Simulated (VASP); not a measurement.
# CaSi15HC16 (a cell with a defect) in VASP: a series of runs

Runs on CaSi15HC16 (a cell with a defect). Level: PBE. Tasks: single point.

Everything below comes from runs of VASP 6.6.1. Logs are shortened: lines on timing, memory, paths and dates and some standing lists are left out, and cuts for length are marked.

### Step 1. The cell of the first run

The cell holds a defect, 33 atoms: a = 6.188 Å, b = 6.188 Å, c = 10.129 Å, α = 90.00°, β = 90.00°, γ = 120.00°.

### Step 2. Single point, PBE

File INCAR:

```
SYSTEM = CaSi15HC16
PREC     = Accurate       ! precision mode
ENCUT    = 520            ! plane-wave cutoff, eV
EDIFF    = 1E-6           ! SCF threshold, eV
ISMEAR   = -1             ! smearing method
SIGMA    = 0.01           ! smearing width, eV
LREAL    = Auto         
LASPH    = .True.         ! aspherical terms in the spheres
NELM     = 120            ! most SCF steps
ALGO     = Normal         ! electronic algorithm
ISIF     = 2              ! what is computed and relaxed
LWAVE    = .False.        ! write WAVECAR
LCHARG   = .False.        ! write CHGCAR
GGA      = PE             ! functional
NBANDS   = 90             ! bands
NELECT   = 134.0        
GGA_COMPAT= .False.
```

File KPOINTS:

```
Automatic mesh
0
Gamma
  1 1 1
  0 0 0
```

File POSCAR:

```
CaSi15HC16
1.0
    6.1879230256      0.0000000581      0.0000000000
   -3.0939615631      5.3588985078      0.0000000000
    0.0000000000      0.0000000000     10.1287833594
Si Ca C H
15 1 16 1
Direct
    0.3365923398      0.1634894500      0.9377371942
    0.0142004175      0.0230564529      0.7001132987
    0.0009945083      0.0045565772      0.1823789282
    0.3282538876      0.6554039750      0.9327607052
    0.1556174503      0.8446733467      0.4271853000
   -0.0192445975      0.5029430959      0.6947221480
   -0.0033821061      0.4881982938      0.1830860260
    0.8303918571      0.1625417416      0.9376394753
    0.6312665300      0.2773679260      0.4160717855
    0.4959075675     -0.0092187698      0.6843521168
    0.4910440530     -0.0148347106      0.1790808164
    0.8355358112      0.6682699678      0.9425216549
    0.6879768087      0.8434383059      0.4273936495
    0.5210863546      0.5051103394      0.6948351117
    0.4875147369      0.4889697165      0.1823142614
    0.2042180957      0.4222245691      0.4608913988
    0.3465245519      0.1700362577      0.7503753899
    0.1615862743      0.3288314226      0.2405497956
    0.0036540639      0.0019588242      0.5108210886
    0.0016140536      0.0006498396     -0.0026465828
    0.3264334920      0.6537514339      0.7396218097
    0.1576035059      0.8262451860      0.2441464608
   -0.1082198831      0.5223597449      0.5113176983
   -0.0030884370      0.4965489643     -0.0032303658
    0.8283252933      0.1678469030      0.7485861346
    0.6553476467      0.3185981450      0.2373611953
    0.4798221930     -0.0396995646      0.4967040478
    0.4944472609     -0.0117841030     -0.0053710426
    0.8442459246      0.6858825642      0.7608385746
    0.6637798178      0.8272148846      0.2439780192
    0.6267303988      0.5295644360      0.5125968523
    0.5002349259      0.4976783068     -0.0036247290
    0.9061211631      0.8164671064      0.5607779527
```

Potentials or basis: VASP PAW PBE potentials, release 64 (Si, Ca_sv, C, H).

Started as:

```console
> cat potpaw_PBE.64/Si/POTCAR potpaw_PBE.64/Ca_sv/POTCAR potpaw_PBE.64/C/POTCAR potpaw_PBE.64/H/POTCAR > POTCAR
> mpirun -np 1 vasp_gam > vasp.out
```

OUTCAR:

```text
SYSTEM = CaSi15HC16
   PREC = Accurate
   ENCUT = 520
   EDIFF = 1E-6
   ISMEAR = -1
   LREAL = Auto
   LASPH = .True.
   NELM = 120
   ISIF = 2
   GGA = PE
   NELECT = 134.0

 ion  position               nearest neighbor table
   1  0.337  0.163  0.938-  28 1.88  32 1.89  20 1.89  17 1.90   2 2.97  11 3.03  15 3.03   8 3.06
                             3 3.06  14 3.07   4 3.07  12 3.08  12 3.11   4 3.12  10 3.12   8 3.13
   2  0.014  0.023  0.700-  33 1.79  25 1.84  17 1.86  29 1.91  19 1.92   1 2.97   8 2.97  14 3.06
                             6 3.08  10 3.09  12 3.11  10 3.12   6 3.12  14 3.13
   3  0.001  0.005  0.182-  18 1.83  20 1.87  22 1.90  30 1.91  13 3.00   5 3.00  15 3.00   7 3.01
                            12 3.02   8 3.04   1 3.06  11 3.09  11 3.10
   4  0.328  0.655  0.933-  32 1.88  28 1.89  24 1.89  21 1.96  14 3.03   6 3.05  11 3.06   8 3.07
                             1 3.07  15 3.07  12 3.09  10 3.09   7 3.10  12 3.10   1 3.12   8 3.12
   5  0.156  0.845  0.427-  22 1.86  19 1.86  27 1.90  33 1.99  23 2.03  16 2.80   9 2.82  13 2.89
                             3 3.00  11 3.09   7 3.13
   6  0.981  0.503  0.695-  29 1.84  25 1.88  21 1.91  23 1.96  14 2.85  16 2.91  12 3.01   4 3.05
                             8 3.07   2 3.08  10 3.09  10 3.11   2 3.12
   7  0.997  0.488  0.183-  18 1.83  24 1.89  26 1.91  22 1.91   3 3.01  15 3.04   8 3.04  12 3.05
                            11 3.07   9 3.07   4 3.10  11 3.12   5 3.13
   8  0.830  0.163  0.938-  20 1.89  24 1.89  28 1.89  25 1.92   2 2.97   7 3.04   3 3.04  11 3.05
                             1 3.06   6 3.07   4 3.07  12 3.07  12 3.11   4 3.12   1 3.13  10 3.13
   9  0.631  0.277  0.416-  26 1.82  23 1.84  31 1.85  27 1.89   5 2.82  11 2.87  13 2.88  15 3.05
                             7 3.07  10 3.12
  10  0.496  0.991  0.684-  17 1.89  21 1.89  25 1.90  27 1.91  14 3.09   2 3.09   6 3.09   4 3.09
                             6 3.11  14 3.11   2 3.12   9 3.12   1 3.12   8 3.13
  11  0.491  0.985  0.179-  28 1.87  26 1.88  30 1.89  22 1.91   9 2.87   1 3.03   8 3.05   4 3.06
                            15 3.06   7 3.07   5 3.09   3 3.09   3 3.10  13 3.11   7 3.12  15 3.13
  12  0.836  0.668  0.943-  29 1.84  20 1.87  24 1.87  32 1.88   6 3.01  14 3.02   3 3.02   7 3.05
                            15 3.06   8 3.07   1 3.08   4 3.09   4 3.10   2 3.11   1 3.11   8 3.11
  13  0.688  0.843  0.427-  30 1.86  19 1.89  27 1.90  33 1.97  31 1.98  16 2.84   9 2.88   5 2.89
                             3 3.00  11 3.11  15 3.13
  14  0.521  0.505  0.695-  29 1.86  17 1.88  21 1.90  31 1.94   6 2.85  16 2.95  12 3.02   4 3.03
                             2 3.06   1 3.07  10 3.09  10 3.11   2 3.13
  15  0.488  0.489  0.182-  18 1.84  32 1.88  26 1.90  30 1.92   3 3.00   1 3.03   7 3.04   9 3.05
                            11 3.06  12 3.06   4 3.07  11 3.13  13 3.13
  16  0.204  0.422  0.461-  18 2.29  19 2.31  23 2.36  31 2.41   5 2.80  13 2.84   6 2.91  14 2.95
[... 4 lines left out ...]
  20  0.002  0.001  0.997-  12 1.87   3 1.87   8 1.89   1 1.89
  21  0.326  0.654  0.740-  10 1.89  14 1.90   6 1.91   4 1.96
  22  0.158  0.826  0.244-   5 1.86   3 1.90  11 1.91   7 1.91
  23  0.892  0.522  0.511-  31 1.66   9 1.84   6 1.96   5 2.03  16 2.36
  24  0.997  0.497  0.997-  12 1.87   8 1.89   7 1.89   4 1.89
  25  0.828  0.168  0.749-   2 1.84   6 1.88  10 1.90   8 1.92
  26  0.655  0.319  0.237-   9 1.82  11 1.88  15 1.90   7 1.91
  27  0.480  0.960  0.497-   9 1.89   5 1.90  13 1.90  10 1.91
  28  0.494  0.988  0.995-  11 1.87   1 1.88   4 1.89   8 1.89
  29  0.844  0.686  0.761-  12 1.84   6 1.84  14 1.86   2 1.91
  30  0.664  0.827  0.244-  13 1.86  11 1.89   3 1.91  15 1.92
  31  0.627  0.530  0.513-  23 1.66   9 1.85  14 1.94  13 1.98  16 2.41
  32  0.500  0.498  0.996-  12 1.88   4 1.88  15 1.88   1 1.89
  33  0.906  0.816  0.561-  19 1.12   2 1.79  13 1.97   5 1.99

  LATTYP: Found a hexagonal cell.
 ALAT       =     6.1879230256
 C/A-ratio  =     1.6368631797

  Lattice vectors:

[... 44 lines left out ...]
   TEBEG  =    0.0;   TEEND  =   0.0 temperature during run
   PSTRESS=    0.0 pullay stress
   NELECT =     134.0000    total number of electrons
   NUPDOWN=      -1.0000    fix difference up-down
   EMIN   =  10.00;   EMAX   =-10.00  energy-range for DOS
   EFERMI =   0.00;   METHOD = LEGACY
   ISMEAR =    -1;   SIGMA  =   0.01  broadening in eV -4-tet -1-fermi 0-gaus
   EFERMI_NEDOS =   21; number of points for ismear=-14 and -15
   IALGO  =     38    algorithm
   IMIX   =      4    mixing-type and parameters
     AMIX     =   0.40;   BMIX     =  1.00
     AMIX_MAG =   1.60;   BMIX_MAG =  1.00
  volume/ion in A,a.u.               =      10.18        68.68
  Fermi-wavevector in a.u.,A,eV,Ry     =   1.205176  2.277453 19.761775  1.452450
  Thomas-Fermi vector in A             =   2.340880
   LORBIT       =      0    0 simple, 1 ext, 2 COOP (PROOUT), +10 PAW based schemes
   GGA     = PE    functional components
   LHFCALC =     F    Hartree Fock is set to
   AEXX    =    0.0000 exact exchange contribution
   IVDW    =     0    specifies the selected vdW correction
   LEPSILON=     F    determine dielectric tensor
   LRPA    =     F    only Hartree local field effects (RPA)
 non-spin polarized calculation
  energy-cutoff  :      520.00
  volume of cell :      335.88
 maximum number of plane-waves:      4519
 NGX is ok and might be reduce to    48
   NGX = 23   NGY = 23   NGZ = 37

 number of electron     134.0000001 magnetization

 Free energy of the ion-electron system (eV)
  ---------------------------------------------------
  ext. energy  EPLUGINS =         0.00000000
  ---------------------------------------------------
  free energy    TOTEN  =      -227.39891706 eV

  energy without entropy =     -227.39891706  energy(sigma->0) =     -227.39891706

 E-fermi :   8.6793     XC(G=0): -11.2654

 val. band max:        8.3698515918   @ k =   0.0000   0.0000   0.0000
 cond. band min:       9.8710324808   @ k =   0.0000   0.0000   0.0000
 fundamental gap:      1.5011808890
 Fermi energy:         8.6793264535

 k-point     1 :       0.0000    0.0000    0.0000
  band No.  band energies     occupation
      1     -30.9962      2.00000
      2     -12.2927      2.00000
      3     -12.2789      2.00000
      4     -12.1673      2.00000
      5      -7.9830      2.00000
      6      -6.6136      2.00000
[... 71 lines left out ...]
     78      12.4007      0.00000
     79      12.5146      0.00000
 [bands above 79 left out]

------------------------ aborting loop because EDIFF is reached ----------------------------------------

  FORCE on cell =-STRESS in cart. coord.  units (eV):
  Direction    XX          YY          ZZ          XY          YZ          ZX
  --------------------------------------------------------------------------------------
  -------------------------------------------------------------------------------------
  Total       10.1502176     18.1997123     -2.0267531     -0.8910427      3.7579379      0.1679194
  in kB       48.4181529     86.8155228     -9.6679348     -4.2504153     17.9259617      0.8010021
  external PRESSURE =      41.8552470 kB  Pullay stress =       0.0000000 kB

 VOLUME and BASIS-vectors are now :
 -----------------------------------------------------------------------------
  energy-cutoff  :      520.00
  volume of cell :      335.88
      direct lattice vectors                 reciprocal lattice vectors
     6.187923026  0.000000058  0.000000000     0.161605112  0.093302757  0.000000000
    -3.093961563  5.358898508  0.000000000    -0.000000002  0.186605511  0.000000000
     0.000000000  0.000000000 10.128783359     0.000000000  0.000000000  0.098728541

 POSITION                                       TOTAL-FORCE (eV/Angst)
 -----------------------------------------------------------------------------------
      1.57698      0.87612      9.49814        -0.197156      0.127382      0.457712
      0.01654      0.12356      7.09130         0.073544     -0.237614      0.492794
     -0.00794      0.02442      1.84728        -0.097105      0.175987      0.475802
      0.00342      3.51224      9.44773        -0.101388      0.032831      0.707166
     -1.65044      4.52652      4.32687        -0.252648     -0.459120      0.255015
      4.51275      2.69522      7.03669         0.358551     -0.135982      0.464723
[... 25 lines left out ...]
      1.55562      2.66701     10.09207         0.157551     -0.169293     -0.289339
      3.08089      4.37536      5.68000         0.058920      0.475475     -0.195649
 -----------------------------------------------------------------------------------
    total drift:                                0.012420      0.004499      0.039757

  FREE ENERGIE OF THE ION-ELECTRON SYSTEM (eV)
  ---------------------------------------------------
  free  energy   TOTEN  =      -227.3989170626 eV

  energy  without entropy=     -227.3989170626  energy(sigma->0) =     -227.39891706
```

It took 95 s on 1 thread of Intel Xeon (Emerald Rapids), shared host; peak memory 0.43 GiB.

Results:

```
Free energy   : -227.3989 eV
Largest force : 1.959 eV/Å
```

Forces in eV/Å, atoms in the order of the input:
```
Si  -0.197  0.127  0.458
Si   0.074 -0.238  0.493
Si  -0.097  0.176  0.476
Si  -0.101  0.033  0.707
Si  -0.253 -0.459  0.255
Si   0.359 -0.136  0.465
Si   0.247 -0.132  0.301
Si  -0.068  0.112  0.374
Si   0.211  1.330  0.567
Si   0.135  0.187  0.801
Si  -0.105  0.125  0.445
Si  -0.120  0.067  0.242
Si   0.136 -0.081  0.220
Si  -0.059 -0.135  0.594
Si  -0.398 -0.138  0.380
Ca   0.183  0.730  1.186
C   -0.138  0.148 -0.635
C    0.136  0.334 -1.926
C   -0.205 -0.830 -0.052
C    0.048  0.041 -0.241
C   -0.145 -0.267 -0.880
C    0.164  0.095  0.053
C   -0.489  0.075 -0.511
C   -0.022 -0.190 -0.272
C   -0.195  0.149 -0.372
C    0.063 -0.619 -0.320
C   -0.087 -0.512 -1.010
C    0.138 -0.111 -0.601
C   -0.176  0.429 -0.026
C    0.210  0.037  0.105
C    0.534 -0.654 -0.789
C    0.158 -0.169 -0.289
H    0.059  0.475 -0.196
```

Caveat: the k points lie up to 1.17 Å⁻¹ apart, too coarse for converged energies, forces and pressures; the cell carries a net charge on a neutralising background, which shifts energy and pressure; the cell is charged against a uniform background, so pressure and absolute levels hang on convention.

### Step 3. Single point, PBE

File INCAR:

```
SYSTEM = CaSi15HC16
PREC     = Accurate       ! precision mode
ENCUT    = 520            ! plane-wave cutoff, eV
EDIFF    = 1E-6           ! SCF threshold, eV
ISMEAR   = 0              ! smearing method
SIGMA    = 0.01           ! smearing width, eV
LREAL    = Auto         
LASPH    = .TRUE.         ! aspherical terms in the spheres
NELM     = 120            ! most SCF steps
ALGO     = Normal         ! electronic algorithm
ISIF     = 2              ! what is computed and relaxed
LWAVE    = .FALSE.        ! write WAVECAR
LCHARG   = .TRUE.         ! write CHGCAR
GGA      = PE             ! functional
LELF     = .TRUE.         ! ELF
LVHAR    = .TRUE.       
NBANDS   = 90             ! bands
NELECT   = 134.0        
GGA_COMPAT= .FALSE.
```

File KPOINTS:

```
Automatic mesh
0
Gamma
  1 1 1
  0.25 0.25 0.25
```

POSCAR is that of step 2.

Potentials or basis: VASP PAW PBE potentials, release 64 (Si, Ca_sv, C, H).

Started as:

```console
> cat potpaw_PBE.64/Si/POTCAR potpaw_PBE.64/Ca_sv/POTCAR potpaw_PBE.64/C/POTCAR potpaw_PBE.64/H/POTCAR > POTCAR
> mpirun -np 1 vasp_std > vasp.out
```

Run time: 8.3 min. Hardware: 1 thread of Intel Xeon (Emerald Rapids), shared host; peak memory 0.49 GiB.

It converged, with:

| Quantity | Value |
| --- | --- |
| Free energy | -249.2282 eV |
| Largest force | 0.548 eV/Å |

Forces in eV/Å, atoms in the order of the input:
```
Si  -0.123  0.075  0.040
Si   0.096 -0.100 -0.017
Si  -0.081  0.018  0.045
Si  -0.106  0.068 -0.018
Si  -0.218 -0.320  0.038
Si   0.034 -0.079 -0.149
Si  -0.129  0.083 -0.091
Si  -0.133  0.053 -0.091
Si   0.168  0.013  0.107
Si   0.126 -0.024  0.013
Si  -0.103  0.052 -0.047
Si  -0.116  0.080 -0.014
Si   0.150  0.098 -0.003
Si   0.187 -0.028 -0.006
Si  -0.055  0.087 -0.012
Ca   0.226 -0.356 -0.276
C   -0.144  0.052 -0.165
C    0.155 -0.177 -0.005
C   -0.303  0.116 -0.030
C    0.032 -0.073  0.053
C   -0.052  0.152  0.057
C    0.141 -0.040  0.013
C   -0.004  0.500  0.226
C    0.094 -0.042  0.020
C   -0.252  0.097  0.206
C    0.115 -0.074 -0.090
C   -0.055  0.088  0.061
C    0.127 -0.019  0.003
C   -0.162  0.085 -0.006
C    0.167 -0.134  0.089
C    0.114 -0.149 -0.017
C    0.057 -0.055  0.025
H    0.047 -0.049  0.041
```

Levels at points of the mesh, in eV from the Fermi level:
| k point | band 65 | band 66 | band 67 | band 68 | band 69 | band 70 |
| --- | --- | --- | --- | --- | --- | --- |
| (0.25, 0.25, 0.25) | -1.13 | -0.92 | -0.08 | 2.73 | 3.21 | 3.43 |

Caveat: the k points lie up to 0.59 Å⁻¹ apart; the cell carries a net charge on a neutralising background, which shifts energy and pressure; the cell is charged against a uniform background, so pressure and absolute levels hang on convention.

### Step 4. Single point, PBE

File INCAR:

```
ALGO = Normal
EDIFF = 1E-6
ENCUT = 520
GGA = PE
GGA_COMPAT = F
ISIF = 2
ISMEAR = 0
LASPH = T
LCHARG = F
LREAL = Auto
LWAVE = F
NBANDS = 90
NELECT = 136.0
NELM = 120
PREC = Accurate
SIGMA = 0.01
```

KPOINTS is that of step 3.

File POSCAR:

```
CaSi15HC16
1.0
    6.1879230256      0.0000000581      0.0000000000
   -3.0939615631      5.3588985078      0.0000000000
    0.0000000000      0.0000000000     10.1287833594
Si Ca C H
15 1 16 1
Direct
    0.3418009971      0.1730602864      0.9370752209
    0.0045550940      0.0045408774      0.6966124218
    0.0052565393      0.0120707439      0.1781488705
    0.3390674216      0.6715657702      0.9370076811
    0.1691995938      0.8261566065      0.4381182598
    0.0047397846      0.5061009870      0.6865639873
    0.0046115433      0.5115034250      0.1822749616
    0.8395785189      0.1745174614      0.9374087718
    0.6694175832      0.3439765971      0.4409983016
    0.5040309643      0.0026338217      0.6872321505
    0.5050863675      0.0109311276      0.1884447786
    0.8385127946      0.6704464692      0.9336033473
    0.6466688955      0.8174083560      0.4382265016
    0.5035521089      0.5029827986      0.6866077962
    0.5043346915      0.5091818942      0.1813117560
    0.1332865163      0.2886386571      0.4234960226
    0.3412375514      0.1698561494      0.7518970206
    0.1719132294      0.3484520174      0.2134522209
   -0.0381831231     -0.0700645485      0.5185769296
    0.0033783827      0.0014609401     -0.0059258740
    0.3388931911      0.6703739900      0.7508639881
    0.1695789731      0.8468590066      0.2494270600
   -0.0092030281      0.5119228133      0.5080870351
    0.0029365794      0.5104437953     -0.0033024799
    0.8379374486      0.1719752046      0.7513117869
    0.6712881018      0.3455451102      0.2501948431
    0.5025047577      0.0035132413      0.5010292996
    0.5057668171      0.0062466541      0.0016278574
    0.8367624081      0.6684242289      0.7543950361
    0.6712132361      0.8440358461      0.2478686576
    0.5145150443      0.5037818703      0.5082415912
    0.5115467272      0.5091801803     -0.0040283048
    0.8664670084      0.7369790527      0.5519143283
```

Started as:

```console
> cat potpaw_PBE.64/Si/POTCAR potpaw_PBE.64/Ca_sv/POTCAR potpaw_PBE.64/C/POTCAR potpaw_PBE.64/H/POTCAR > POTCAR
> mpirun -np 1 vasp_std > vasp.out
```

Wall time 8 min (1 thread of Intel Xeon 8481C, shared host); peak memory 0.5 GiB.

The run converged. Its results:

```yaml
Free_energy: -231.1216 eV
Largest_force: 0.535 eV/Å
```

Forces on the atoms (eV/Å):
```
Si  -0.135  0.080  0.075
Si   0.055 -0.109 -0.021
Si  -0.062  0.103  0.058
Si  -0.077  0.070 -0.025
Si   0.187 -0.226  0.074
Si   0.083 -0.056 -0.104
Si  -0.121  0.084 -0.091
Si  -0.112  0.035 -0.020
Si   0.310  0.001  0.028
Si   0.142 -0.049  0.000
Si  -0.121  0.094 -0.001
Si  -0.146  0.079 -0.003
Si   0.055  0.051 -0.150
Si   0.051  0.000  0.076
Si  -0.135  0.023  0.019
Ca   0.478 -0.238 -0.027
C   -0.188  0.101 -0.127
C    0.312 -0.173 -0.032
C    0.021  0.120  0.102
C    0.041 -0.066  0.036
C   -0.138  0.074  0.031
C    0.149 -0.111 -0.125
C   -0.364  0.144  0.129
C    0.028 -0.017 -0.045
C   -0.216  0.081  0.045
C    0.111 -0.126 -0.113
C   -0.157  0.029  0.001
C    0.058 -0.046 -0.008
C   -0.088  0.095  0.014
C    0.192 -0.093  0.239
C   -0.338  0.086 -0.089
C    0.069 -0.024  0.034
H    0.053 -0.015  0.022
```

Levels at points of the mesh, in eV from the Fermi level:
| k point | band 64 | band 65 | band 66 | band 67 | band 68 | band 69 | band 70 | band 71 | band 72 | band 73 |
| --- | --- | --- | --- | --- | --- | --- | --- | --- | --- | --- |
| (0.25, 0.25, 0.25) | -2.08 | -1.75 | -1.01 | -0.44 | -0.10 | 2.51 | 2.65 | 2.91 | 3.12 | 3.20 |

Caveat: the k points lie up to 0.59 Å⁻¹ apart; the cell carries a net charge on a neutralising background, which shifts energy and pressure; the cell is charged against a uniform background, so pressure and absolute levels hang on convention.
